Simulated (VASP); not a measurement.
A calculation with VASP 6.6.1 of BiO2 (ASE script, Cartesian positions):

run.py

```python
from ase.calculators.vasp import Vasp
from ase.dft.bandgap import bandgap
from ase.io import read

atoms = read('BiO2.xyz')
calc = Vasp(
    directory='calc',
    xc='pbe',
    pp='PBE',
    setups='gw',
    prec='Accurate',
    encut=550,
    ediff=1e-06,
    ismear=0,
    sigma=0.1,
    lreal=False,
    lasph=True,
    nelm=80,
    algo='Fast',
    isif=2,
    lwave=False,
    lcharg=True,
    lelf=True,
    lvhar=True,
    kpts=[5, 5, 8],
    gamma=True,
)
atoms.calc = calc

print('energy (eV):', atoms.get_potential_energy())
print('free energy (eV):', atoms.get_potential_energy(force_consistent=True))
print('forces (eV/A):')
print(atoms.get_forces())
print('stress (eV/A^3, Voigt):', atoms.get_stress())
print('Fermi level (eV):', calc.get_fermi_level())
gap, top, bottom = bandgap(calc)
print('band gap (eV):', gap, 'from (spin, k, band)', top, 'to', bottom)
```

Contents of BiO2.xyz:

```xyz
6
Lattice="5.1128029337 0.0000000000 0.0000000000 0.0000000000 5.1128029337 0.0000000000 0.0000000000 0.0000000000 3.5332763400" Properties=species:S:1:pos:R:3 pbc="T T T"
Bi     0.0000000000      0.0000000000      1.7666381700
Bi     2.5564014668      2.5564014668      0.0000000000
O      1.5744265654      3.5383763683      1.7666381700
O      0.9819749014      0.9819749014      0.0000000000
O      4.1308280323      4.1308280323      0.0000000000
O      3.5383763683      1.5744265654      1.7666381700
```

Potentials or basis: VASP PAW PBE potentials, release 64 (Bi_d_GW, O_GW).

Command:

```sh
$ python run.py
```

The cell comes from a database or a generator and needn't be the stable form of this composition.

**Question.** Write the same calculation in another form: native input, structure from a POSCAR.

**Answer.** As run:

The input INCAR:

```
ALGO = Normal
EDIFF = 1E-6
ENCUT = 550
GGA = PE
ISIF = 2
ISMEAR = 0
LASPH = True
LCHARG = False
LREAL = False
LWAVE = False
NELM = 80
PREC = Accurate
SIGMA = 0.1
```

The input KPOINTS:

```
k-points
0
Gamma
  5 5 8
```

POSCAR

```
BiO2
5.1128
    1.000000573795      0.000000000000      0.000000000000
    0.000000000000      1.000000573795      0.000000000000
    0.000000000000      0.000000000000      0.691064845095
Bi O
2 4
Direct
    0.0000000000      0.0000000000      0.5000000000
    0.5000000000      0.5000000000      0.0000000000
    0.3079380500      0.6920619500      0.5000000000
    0.1920619500      0.1920619500      0.0000000000
    0.8079380500      0.8079380500      0.0000000000
    0.6920619500      0.3079380500      0.5000000000
```

Potentials or basis: VASP PAW PBE potentials, release 64 (Bi_d_GW, O_GW).

Command:

```sh
$ cat potpaw_PBE.64/Bi_d_GW/POTCAR potpaw_PBE.64/O_GW/POTCAR > POTCAR
$ mpirun -np 1 vasp_std > vasp.out
```

Both were run:

|  | ASE script, Cartesian positions | native input, structure from a POSCAR |
| --- | --- | --- |
| Pressure | 4.2 GPa | 4.2 GPa |
| Largest force | 0.085 eV/Å | 0.085 eV/Å |
| Band gap on the k mesh | none (metal or under the smearing width) | none (metal or under the smearing width) |

Keys that steer only the numerical path or the files written may differ.

Caveat: spin-orbit coupling is left out, which moves the levels of the heavy elements.

Cost: of two timed runs behind this (PBE single point; inputs of 6 atoms), the shorter needed 84 s of wall time and the longer 2 min, on one MPI rank of Intel Xeon Platinum 8488C (Sapphire Rapids). The hosts were shared with other jobs, which can slow a run.
